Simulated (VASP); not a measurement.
# Si (C2/c) in VASP: further runs

The runs below take Si through single point, with LDA.

All numbers are computed with VASP 6.6.1; they aren't measurements. Logs are shortened: lines on timing, memory, paths and dates and some standing lists are left out, and cuts for length are marked.

### Step 1. The cell of the first run

The structure is monoclinic, space group C2/c (No. 15). The conventional cell has a = 3.802 Å, b = 6.585 Å, c = 6.315 Å, α = 90.00°, β = 95.14°, γ = 90.00°. Within 3.1 Å of Si (site symmetry 1) lie 4 Si at 2.32 to 2.36 Å.

### Step 2. Single point, LDA (shear of c along a, cell held: +9.0 %, then relaxed in part)

INCAR reads:

```
ALGO = Normal ; EDIFF = 1E-6
ENCUT = 520 ; GGA = CA
ISIF = 2 ; ISMEAR = 0
LASPH = T ; LCHARG = T
LELF = T ; LREAL = F
LVHAR = T ; LWAVE = F
NBANDS = 16 ; NELM = 60
PREC = Accurate ; SIGMA = 0.02
```

KPOINTS reads:

```
k-points
0
Gamma
  12 12 6
```

POSCAR reads:

```
Si
1.0
    3.8019755313      0.0000000000      0.0000000000
   -1.9009877657      3.2926073947      0.0000000000
    0.5660208030      0.0000000000      6.2891200333
Si
4
Direct
    0.3275208434      0.6672144943      0.0636233283
    0.6603063491      0.3327855057      0.5636233283
    0.3396936509      0.6672144943      0.4363766717
    0.6724791566      0.3327855057      0.9363766717
```

Potentials or basis: VASP PAW LDA potentials, release 64 (Si).

Run with:

```
cat potpaw_LDA.64/Si/POTCAR > POTCAR
mpirun -np 1 vasp_std > vasp.out
```

OUTCAR:

```text
EDIFF = 1E-6
   ENCUT = 520
   GGA = CA
   ISIF = 2
   ISMEAR = 0
   LASPH = T
   LREAL = F
   NELM = 60
   PREC = Accurate

 ion  position               nearest neighbor table
   1  0.328  0.667  0.064-   4 2.32   4 2.33   3 2.36   4 2.36
   2  0.660  0.333  0.564-   3 2.32   3 2.33   4 2.36   3 2.36
   3  0.340  0.667  0.436-   2 2.32   2 2.33   1 2.36   2 2.36
   4  0.672  0.333  0.936-   1 2.32   1 2.33   2 2.36   1 2.36

  LATTYP: Found a base centered monoclinic cell.
 ALAT       =     3.8019755313
 B/A-ratio  =     1.7320508076
 C/A-ratio  =     1.6608575060
 COS(beta)  =    -0.0896376995

  Lattice vectors:

 A1 = (  -1.9009877657,   3.2926073947,   0.0000000000)
 A2 = (  -1.9009877656,  -3.2926073947,   0.0000000000)
 A3 = (   0.5660208030,   0.0000000000,   6.2891200333)

Analysis of symmetry for initial positions (statically):
=====================================================================
 Subroutine PRICEL returns:
 Original cell was already a primitive cell.

 Routine SETGRP: Setting up the symmetry group for a
 base centered monoclinic supercell.

 Subroutine GETGRP returns: Found  4 space group operations
 (whereof  2 operations were pure point group operations)
 out of a pool of  4 trial point group operations.

The static configuration has the point symmetry S_2 .
 The point group associated with its full space group is C_2h.

Analysis of symmetry for dynamics (positions and initial velocities):
=====================================================================
 Subroutine PRICEL returns:
 Original cell was already a primitive cell.

 Routine SETGRP: Setting up the symmetry group for a
 base centered monoclinic supercell.

 Subroutine GETGRP returns: Found  4 space group operations
 (whereof  2 operations were pure point group operations)
 out of a pool of  4 trial point group operations.

The dynamic configuration has the point symmetry S_2 .
 The point group associated with its full space group is C_2h.

 Subroutine INISYM returns: Found  4 space group operations
 (whereof  2 operations are pure point group operations),
 and found     1 'primitive' translations

----------------------------------------------------------------------------------------

                                     Primitive cell

  volume of cell :      78.7298

  direct lattice vectors                    reciprocal lattice vectors
     3.801975531  0.000000000  0.000000000     0.263021156  0.151855335 -0.023671904
    -1.900987766  3.292607395  0.000000000     0.000000000  0.303710671  0.000000000
     0.566020803  0.000000000  6.289120033     0.000000000  0.000000000  0.159004757

  length of vectors
     3.801975531  3.801975531  6.314539599     0.304631795  0.303710671  0.159004757

  position of ions in fractional coordinates (direct lattice)
     0.327520843  0.667214494  0.063623328
     0.660306349  0.332785506  0.563623328
     0.339693651  0.667214494  0.436376672
     0.672479157  0.332785506  0.936376672

  ion indices of the primitive-cell ions
   primitive index   ion index
                 1           1
                 2           2
                 3           3
                 4           4

----------------------------------------------------------------------------------------

 KPOINTS: k-points

Automatic generation of k-mesh.
 Grid dimensions read from file:
 generate k-points for:   12   12    6

 Generating k-lattice:

  Cartesian coordinates                     Fractional coordinates (reciprocal lattice)
     0.021918430  0.012654611 -0.001972659     0.083333333 -0.000000000  0.000000000
     0.000000000  0.025309223  0.000000000     0.000000000  0.083333333  0.000000000
     0.000000000  0.000000000  0.026500793     0.000000000  0.000000000  0.166666667

  Length of vectors
     0.025385983  0.025309223  0.026500793

  Shift w.r.t. Gamma in fractional coordinates (k-lattice)
     0.000000000  0.000000000  0.000000000

 Subroutine IBZKPT returns following result:
 ===========================================

 Found    242 irreducible k-points:

 Following reciprocal coordinates:
            Coordinates               Weight
  0.000000  0.000000  0.000000      1.000000
  0.083333 -0.000000  0.000000      4.000000
  0.166667  0.000000 -0.000000      4.000000
  0.250000 -0.000000  0.000000      4.000000
  0.333333  0.000000  0.000000      4.000000
  0.416667  0.000000  0.000000      4.000000
[... 16 lines left out ...]
  0.333333  0.166667  0.000000      4.000000
  0.416667  0.166667  0.000000      4.000000
 [... further k-points ...]
   k-points           NKPTS =    242   k-points in BZ     NKDIM =    242   number of bands    NBANDS=     16
   number of dos      NEDOS =    301   number of ions     NIONS =      4
   total plane-waves  NPLWV =  37632
   dimension x,y,z NGX =    28 NGY =   28 NGZ =   48
   dimension x,y,z NGXF=    56 NGYF=   56 NGZF=   96
   ions per type =               4
   NGX,Y,Z   is equivalent  to a cutoff of  12.24, 12.24, 12.64 a.u.
   NGXF,Y,Z  is equivalent  to a cutoff of  24.49, 24.49, 25.27 a.u.
 SYSTEM =  unknown system
   PREC   = accura    normal or accurate (medium, high low for compatibility)
   ISTART =      0    job   : 0-new  1-cont  2-samecut
   ICHARG =      2    charge: 1-file 2-atom 10-const
   ISPIN  =      1    spin polarized calculation?
   LNONCOLLINEAR =      F non collinear calculations
   LSORBIT =      F    spin-orbit coupling
   LASPH  =      T    aspherical Exc in radial PAW
   ENCUT  =  520.0 eV  38.22 Ry    6.18 a.u.   7.07  7.07 11.74*2*pi/ulx,y,z
   NELM   =     60;   NELMIN=  2; NELMDL= -5     # of ELM steps
   EDIFF  = 0.1E-05   stopping-criterion for ELM
   LREAL  =      F    real-space projection
   EDIFFG = 0.1E-04   stopping-criterion for IOM
   NSW    =      0    number of steps for IOM
   IBRION =     -1    ionic relax: 0-MD 1-quasi-New 2-CG
   NFREE  =      0    steps in history (QN), initial steepest desc. (CG)
   ISIF   =      2    stress and relaxation
   ISYM   =      2    0-nonsym 1-usesym 2-fastsym
   POTIM  = 0.5000    time-step for ionic-motion
   TEBEG  =    0.0;   TEEND  =   0.0 temperature during run
   PSTRESS=    0.0 pullay stress
   NELECT =      16.0000    total number of electrons
   NUPDOWN=      -1.0000    fix difference up-down
   EMIN   =  10.00;   EMAX   =-10.00  energy-range for DOS
   EFERMI =   0.00;   METHOD = LEGACY
   ISMEAR =     0;   SIGMA  =   0.02  broadening in eV -4-tet -1-fermi 0-gaus
   EFERMI_NEDOS =   21; number of points for ismear=-14 and -15
   IALGO  =     38    algorithm
   IMIX   =      4    mixing-type and parameters
     AMIX     =   0.40;   BMIX     =  1.00
     AMIX_MAG =   1.60;   BMIX_MAG =  1.00
  volume/ion in A,a.u.               =      19.68       132.82
  Fermi-wavevector in a.u.,A,eV,Ry     =   0.962502  1.818866 12.604582  0.926411
  Thomas-Fermi vector in A             =   2.091967
   LORBIT       =      0    0 simple, 1 ext, 2 COOP (PROOUT), +10 PAW based schemes
   GGA     = CA    functional components
   LHFCALC =     F    Hartree Fock is set to
   AEXX    =    0.0000 exact exchange contribution
   IVDW    =     0    specifies the selected vdW correction
   LEPSILON=     F    determine dielectric tensor
   LRPA    =     F    only Hartree local field effects (RPA)
 non-spin polarized calculation
 Gauss-broadening in eV      SIGMA  =   0.02
  energy-cutoff  :      520.00
  volume of cell :       78.73
 maximum number of plane-waves:      2141
   NGX = 15   NGY = 15   NGZ = 23

 number of electron      15.9999999 magnetization

 Free energy of the ion-electron system (eV)
  ---------------------------------------------------
  ext. energy  EPLUGINS =         0.00000000
  ---------------------------------------------------
  free energy    TOTEN  =       -23.70450444 eV

  energy without entropy =      -23.70449270  energy(sigma->0) =      -23.70449857

 E-fermi :   6.4714     XC(G=0):  -9.6724

 val. band max:        6.4524969674   @ k =   0.0000   0.0000   0.0000
 cond. band min:       6.4955955207   @ k =   0.5000  -0.0000   0.0000
 fundamental gap:      0.0430985533
 Fermi energy:         6.4714162283

 k-point     1 :       0.0000    0.0000    0.0000
  band No.  band energies     occupation
      1      -6.1359      2.00000
      2      -3.7927      2.00000
      3      -1.1378      2.00000
      4       4.6846      2.00000
      5       4.7255      2.00000
      6       5.6249      2.00000
[... 8 lines left out ...]
     15      10.3348      0.00000
     16      12.2149      0.00000

 k-point     2 :       0.0833   -0.0000    0.0000
  band No.  band energies     occupation
      1      -6.0529      2.00000
      2      -3.7108      2.00000
      3      -1.0868      2.00000
      4       4.0048      2.00000
      5       4.5182      2.00000
      6       5.2733      2.00000
[... 8 lines left out ...]
     15      10.6216      0.00000
     16      11.8893      0.00000

 k-point     3 :       0.1667    0.0000   -0.0000
  band No.  band energies     occupation
      1      -5.8059      2.00000
      2      -3.4669      2.00000
      3      -0.9597      2.00000
      4       2.7803      2.00000
      5       4.1189      2.00000
      6       4.2030      2.00000
[... 8 lines left out ...]
     15      11.4129      0.00000
     16      11.9204      0.00000

 k-point     4 :       0.2500   -0.0000    0.0000
  band No.  band energies     occupation
      1      -5.4024      2.00000
      2      -3.0675      2.00000
      3      -0.8800      2.00000
      4       1.6977      2.00000
      5       2.9202      2.00000
      6       3.7218      2.00000
[... 8 lines left out ...]
     15      12.2473      0.00000
     16      12.5477      0.00000

 k-point     5 :       0.3333    0.0000    0.0000
  band No.  band energies     occupation
      1      -4.8623      2.00000
      2      -2.5318      2.00000
      3      -1.1659      2.00000
      4       1.1683      2.00000
      5       1.7283      2.00000
      6       3.3925      2.00000
[... 8 lines left out ...]
     15      13.1891      0.00000
     16      13.3253      0.00000

 k-point     6 :       0.4167    0.0000    0.0000
  band No.  band energies     occupation
      1      -4.2508      2.00000
      2      -1.9980      2.00000
      3      -1.7670      2.00000
      4       0.6100      2.00000
      5       1.3748      2.00000
      6       3.1844      2.00000
[... 8 lines left out ...]
     15      12.9806      0.00000
     16      14.2678      0.00000
[... 267 lines left out ...]
 k-point    21 :       0.1667    0.1667   -0.0000
  band No.  band energies     occupation
      1      -5.1676      2.00000
      2      -2.8144      2.00000
      3      -0.9232      2.00000
      4       1.5883      2.00000
      5       2.5934      2.00000
      6       2.7719      2.00000
[... 8 lines left out ...]
     15      11.0273      0.00000
     16      12.7017      0.00000

 k-point    22 :       0.2500    0.1667    0.0000
  band No.  band energies     occupation
      1      -4.6343      2.00000
      2      -2.2799      2.00000
      3      -1.2692      2.00000
      4       1.3496      2.00000
      5       1.6164      2.00000
      6       2.1965      2.00000
[... 8 lines left out ...]
     15      12.0852      0.00000
     16      12.7164      0.00000

 k-point    23 :       0.3333    0.1667    0.0000
  band No.  band energies     occupation
      1      -4.0219      2.00000
      2      -1.9509      2.00000
      3      -1.6160      2.00000
      4       0.6017      2.00000
      5       1.4480      2.00000
      6       2.0676      2.00000
[... 8 lines left out ...]
     15      12.5805      0.00000
     16      12.9738      0.00000

 k-point    24 :       0.4167    0.1667    0.0000
  band No.  band energies     occupation
      1      -3.6280      2.00000
      2      -2.3641      2.00000
      3      -1.2372      2.00000
      4       0.0968      2.00000
      5       1.4270      2.00000
      6       2.2449      2.00000
[... 8 lines left out ...]
     15      12.7540      0.00000
     16      13.7920      0.00000

 [... further k-points ...]

------------------------ aborting loop because EDIFF is reached ----------------------------------------

  FORCE on cell =-STRESS in cart. coord.  units (eV):
  Direction    XX          YY          ZZ          XY          YZ          ZX
  --------------------------------------------------------------------------------------
  -------------------------------------------------------------------------------------
  Total       -0.2706344      0.0610157     -0.0829908     -0.0000000      0.0000000     -2.1123065
  in kB       -5.5074996      1.2416904     -1.6888907     -0.0000000      0.0000000    -42.9861312
  external PRESSURE =      -1.9849000 kB  Pullay stress =       0.0000000 kB

 VOLUME and BASIS-vectors are now :
 -----------------------------------------------------------------------------
  energy-cutoff  :      520.00
  volume of cell :       78.73
      direct lattice vectors                 reciprocal lattice vectors
     3.801975531  0.000000000  0.000000000     0.263021156  0.151855335 -0.023671904
    -1.900987766  3.292607395  0.000000000     0.000000000  0.303710671  0.000000000
     0.566020803  0.000000000  6.289120033     0.000000000  0.000000000  0.159004757

 POSITION                                       TOTAL-FORCE (eV/Angst)
 -----------------------------------------------------------------------------------
      0.01287      2.19688      0.40013        -0.001360      0.000598      0.000493
      2.19687      1.09573      3.54469        -0.001360     -0.000598      0.000493
      0.27014      2.19688      2.74443         0.001360      0.000598     -0.000493
      2.45414      1.09573      5.88899         0.001360     -0.000598     -0.000493
 -----------------------------------------------------------------------------------
    total drift:                               -0.000000     -0.000000     -0.000000

  FREE ENERGIE OF THE ION-ELECTRON SYSTEM (eV)
  ---------------------------------------------------
  free  energy   TOTEN  =       -23.7045044446 eV

  energy  without entropy=      -23.7044926951  energy(sigma->0) =      -23.70449857
```

Run time: 5.5 min. Hardware: 1 thread of Intel Xeon 8259CL, shared host; peak memory 0.32 GiB.

Results:

| Quantity | Value |
| --- | --- |
| Free energy | -23.7045 eV |
| Pressure | -0.2 GPa |
| Band gap on the k mesh | 0.04 eV (least direct gap 0.81 eV) |

Stress tensor (GPa, compression positive):
```
-0.55  0.00 -4.30
 0.00  0.12  0.00
-4.30  0.00 -0.17
```

Caveat: the cell differs from its parent crystal (shear of c along a, cell held: +9.0 %, then relaxed in part).

### Step 3. Single point, LDA

INCAR reads:

```
SYSTEM = Si
PREC = Accurate
ENCUT = 520
EDIFF = 1E-6
ISMEAR = 0
SIGMA = 0.02
LREAL = .FALSE.
LASPH = .TRUE.
NELM = 60
ALGO = Normal
ISIF = 2
LWAVE = .FALSE.
LCHARG = .TRUE.
LELF = .TRUE.
LVHAR = .TRUE.
NBANDS = 16
```

KPOINTS reads:

```
regular mesh
0
G
  12 12 6
  0 0 0
```

POSCAR is that of step 2.

Potentials or basis: VASP PAW LDA potentials, release 64 (Si).

Run with:

```
cat potpaw_LDA.64/Si/POTCAR > POTCAR
mpirun -np 1 vasp_std > vasp.out
```

Wall time 4.7 min (1 thread of Intel Xeon 8259CL, shared host); peak memory 0.31 GiB.

Results (log left out):

```
Free energy            : -23.7045 eV
Pressure               : -0.2 GPa
Band gap on the k mesh : 0.04 eV (least direct gap 0.81 eV)
```

Stress tensor (GPa, compression positive):
```
-0.55  0.00 -4.30
 0.00  0.12  0.00
-4.30  0.00 -0.17
```

Levels at points of the mesh, in eV from the valence-band top:
| k point | band 5 | band 6 | band 7 | band 8 | band 9 | band 10 | band 11 | band 12 |
| --- | --- | --- | --- | --- | --- | --- | --- | --- |
| (0.00, 0.00, 0.00) | -1.73 | -0.83 | -0.26 | 0.00 | 0.81 | 1.61 | 1.73 | 2.14 |
| (0.50, 0.00, 0.00) | -4.91 | -3.34 | -3.30 | -1.70 | 0.04 | 1.87 | 2.53 | 3.00 |
| (0.00, 0.50, 0.00) | -5.02 | -3.36 | -3.30 | -1.73 | 0.08 | 1.56 | 2.73 | 3.37 |
| (0.00, 0.00, 0.50) | -1.28 | -1.28 | -1.07 | -1.07 | 1.61 | 1.61 | 2.66 | 2.66 |
| (0.50, 0.00, 0.50) | -3.16 | -2.76 | -2.67 | -2.36 | 0.35 | 0.61 | 1.04 | 1.86 |
| (0.00, 0.50, 0.50) | -2.86 | -2.86 | -2.56 | -2.56 | 0.55 | 0.55 | 1.35 | 1.35 |

A k mesh can miss the band edges.

### Step 4. Single point, LDA (shear of c along a, cell held: +4.5 %, then relaxed in part)

INCAR reads:

```
SYSTEM = Si
  PREC = Accurate
  ENCUT = 520
  EDIFF = 1E-7
  ISMEAR = 0
  SIGMA = 0.02
  LREAL = .False.
  LASPH = .True.
  NELM = 80
  ALGO = Normal
  ISIF = 2
  LWAVE = .False.
  LCHARG = .False.
  NBANDS = 16
```

KPOINTS reads:

```
Automatic mesh
0
Gamma
  12 12 6
  0 0 0
```

POSCAR reads:

```
Si
1.0
    3.8019755313      0.0000000000      0.0000000000
   -1.9009877657      3.2926073947      0.0000000000
    0.2830104015      0.0000000000      6.2891200333
Si
4
Direct
    0.3303676889      0.6668032727      0.0631852860
    0.6635644161      0.3331967273      0.5631852860
    0.3364355839      0.6668032727      0.4368147140
    0.6696323111      0.3331967273      0.9368147140
```

Run with:

```
cat potpaw_LDA.64/Si/POTCAR > POTCAR
mpirun -np 1 vasp_std > vasp.out
```

Run time: 73 s. Hardware: 1 thread of Intel Xeon 6975P-C (Granite Rapids), shared host; peak memory 0.31 GiB.

It converged, with:

```
Free energy            : -23.7762 eV
Pressure               : 0.0 GPa
Band gap on the k mesh : 0.19 eV (least direct gap 0.93 eV)
```

Stress tensor (GPa, compression positive):
```
-0.10  0.00 -2.18
 0.00  0.07  0.00
-2.18  0.00  0.00
```

Levels at points of the mesh, in eV from the valence-band top:
| k point | band 5 | band 6 | band 7 | band 8 | band 9 | band 10 | band 11 | band 12 |
| --- | --- | --- | --- | --- | --- | --- | --- | --- |
| (0.00, 0.00, 0.00) | -1.61 | -0.53 | -0.09 | 0.00 | 0.93 | 1.84 | 1.87 | 2.24 |
| (0.50, 0.00, 0.00) | -4.84 | -3.20 | -3.17 | -1.55 | 0.19 | 2.16 | 2.76 | 3.02 |
| (0.00, 0.50, 0.00) | -4.87 | -3.19 | -3.19 | -1.55 | 0.20 | 2.03 | 2.81 | 3.16 |
| (0.00, 0.00, 0.50) | -1.08 | -1.08 | -0.97 | -0.97 | 1.71 | 1.71 | 2.84 | 2.84 |
| (0.50, 0.00, 0.50) | -2.80 | -2.58 | -2.53 | -2.39 | 0.65 | 0.75 | 1.28 | 1.72 |
| (0.00, 0.50, 0.50) | -2.65 | -2.65 | -2.49 | -2.49 | 0.72 | 0.72 | 1.47 | 1.47 |

Caveat: the cell differs from its parent crystal (shear of c along a, cell held: +4.5 %, then relaxed in part). A k mesh can miss the band edges.

### Step 5. Single point, LDA

INCAR reads:

```
  PREC = Accurate
  ENCUT = 520
  EDIFF = 1E-6
  ISMEAR = 0
  SIGMA = 0.02
  LREAL = F
  LASPH = T
  NELM = 80
  ALGO = Normal
  ISIF = 2
  LWAVE = F
  LCHARG = T
  LELF = T
  LVHAR = T
  NBANDS = 16
```

KPOINTS reads:

```
regular mesh
0
Gamma
  12 12 6
```

POSCAR is that of step 4.

Run with:

```
cat potpaw_LDA.64/Si/POTCAR > POTCAR
mpirun -np 1 vasp_std > vasp.out
```

Wall time 70 s (1 thread of Intel Xeon 6975P-C (Granite Rapids), shared host); peak memory 0.31 GiB.

The run converged. Its results:

```yaml
Free_energy: -23.7762 eV
Pressure: 0.0 GPa
Band_gap_on_the_k_mesh: 0.19 eV (least direct gap 0.93 eV)
```

Stress tensor (GPa, compression positive):
```
-0.10  0.00 -2.18
 0.00  0.07  0.00
-2.18  0.00  0.01
```

Levels at points of the mesh, in eV from the valence-band top:
```csv
k point,band 5,band 6,band 7,band 8,band 9,band 10,band 11,band 12
"(0.00, 0.00, 0.00)",-1.61,-0.53,-0.09,0.00,0.93,1.84,1.87,2.24
"(0.50, 0.00, 0.00)",-4.84,-3.20,-3.17,-1.55,0.19,2.16,2.76,3.02
"(0.00, 0.50, 0.00)",-4.87,-3.19,-3.19,-1.55,0.20,2.03,2.81,3.16
"(0.00, 0.00, 0.50)",-1.08,-1.08,-0.97,-0.97,1.71,1.71,2.84,2.84
"(0.50, 0.00, 0.50)",-2.80,-2.58,-2.53,-2.39,0.65,0.75,1.28,1.72
"(0.00, 0.50, 0.50)",-2.65,-2.65,-2.49,-2.49,0.72,0.72,1.47,1.47
```

A k mesh can miss the band edges.

(Continued in part 2 of 2.)
